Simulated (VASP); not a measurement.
## PbO2: energy above the fitted minimum against volume, fitted and tested on a withheld row

System: PbO2, 2 Pb and 4 O in the cell, space group P4_2/mnm. From the study “PbO2: structure and properties in VASP”.

Method: Birch-Murnaghan fit, PBE with D4; plane waves and PAW (VASP 6.6.1). The other levels ran on the cell relaxed with PBE + D4, and without spin-orbit coupling unless named. Spin-orbit coupling is left out, and with elements this heavy it would split and shift bands near the edges, and it can change the kind of a small gap. No search among competing phases was made, and a listed structure need not be the one stable at ambient conditions. All values are for a static lattice at zero temperature.

The table, with one value held back:

```
volume (Å³/atom)  energy above the fitted minimum (eV/atom)
           13.61                                          ?
            13.9                                    0.01101
          14.189                                    0.00280
          14.479                                   -0.00001
          14.769                                    0.00203
          15.058                                    0.00825
          15.348                                    0.01821
```

Q: Fit the rows given and predict the energy above the fitted minimum at volume = 13.61 Å³/atom.

**Law.** Energy against volume follows the Birch–Murnaghan form, which is a polynomial in the Eulerian strain: third order, a cubic in t = (V/14.479)^(−2/3) − 1. In symbols, E = c0 + c1 t + c2 t² + c3 t³, with energy above the fitted minimum in eV/atom.

**Fit.** Least squares on 6 rows gives c0 = 1.8130e-6, c1 = 0.0210346, c2 = 13.4498 and c3 = 9.49367.

```
volume (Å³/atom)          t  computed       fit  computed − fit
            13.9    0.02758   0.01101  0.011012       -0.000002
          14.189    0.01358   0.00280  0.002791        0.000009
          14.479          0  -0.00001  0.000002       -0.000012
          14.769  -0.013134   0.00203  0.002024        0.000006
          15.058  -0.025801   0.00825  0.008250        0.000000
          15.348  -0.038112   0.01821  0.018211       -0.000001
```

The slope vanishes at t = -7.83e-4, so the minimum lies at V = 14.479 × (1 + t)^(−3/2) = 14.5 Å³/atom. There B = V d²E/dV² = (4/9)(1 + t)² (d²E/dt²) / V = 132 GPa.

**Prediction.** At volume = 13.61 Å³/atom, t = 0.042126, so the law predicts 0.025466 eV/atom. The computed value is 0.02536 eV/atom, 0.000106 below the prediction. The row lies beyond the fitted rows, so this is an extrapolation. The miss is 16 times the rms residual of the fit, 0.000007.

Measured cost of this study's runs, whether or not they are used above (VASP, PBE+D4, PbO2, 6 atoms, cutoff 520 eV), all on 2 MPI ranks of Intel Xeon 6975P-C (Granite Rapids), shared host:

| run | k-mesh | runs | wall time |
| --- | --- | --- | --- |
| cell relaxation | 4×4×6 | 2 | 17 to 47 s each |
| SCF | 4×4×6 | 8 | 15 to 21 s each |
| SCF and bands | 4×4×6 | 1 | 84 s |
| SCF and DOS | 6×6×8 | 1 | 49 s |
| finite displacements | 6×6×9 | 1 | 7.9 min |

[Lines on the potential files, build, host, timing and source positions are cut from VASP's logs without a mark.]

[Logs are printed without paths, hosts, clocks, repeated set-up lines and the standing remarks that a program may print on its own settings, such as how far it seeks lower states.]

[Hosts, paths, dates, database ids (printed as entryN), source tags and the programs' standing remarks are cut or masked in the printed files.]

[A measured line is paired with the nearest computed mode of its activity, which favours agreement.]

[In band tables of VASP the shares of atoms and orbitals are scaled to a sum of 1 inside the atoms' spheres.]
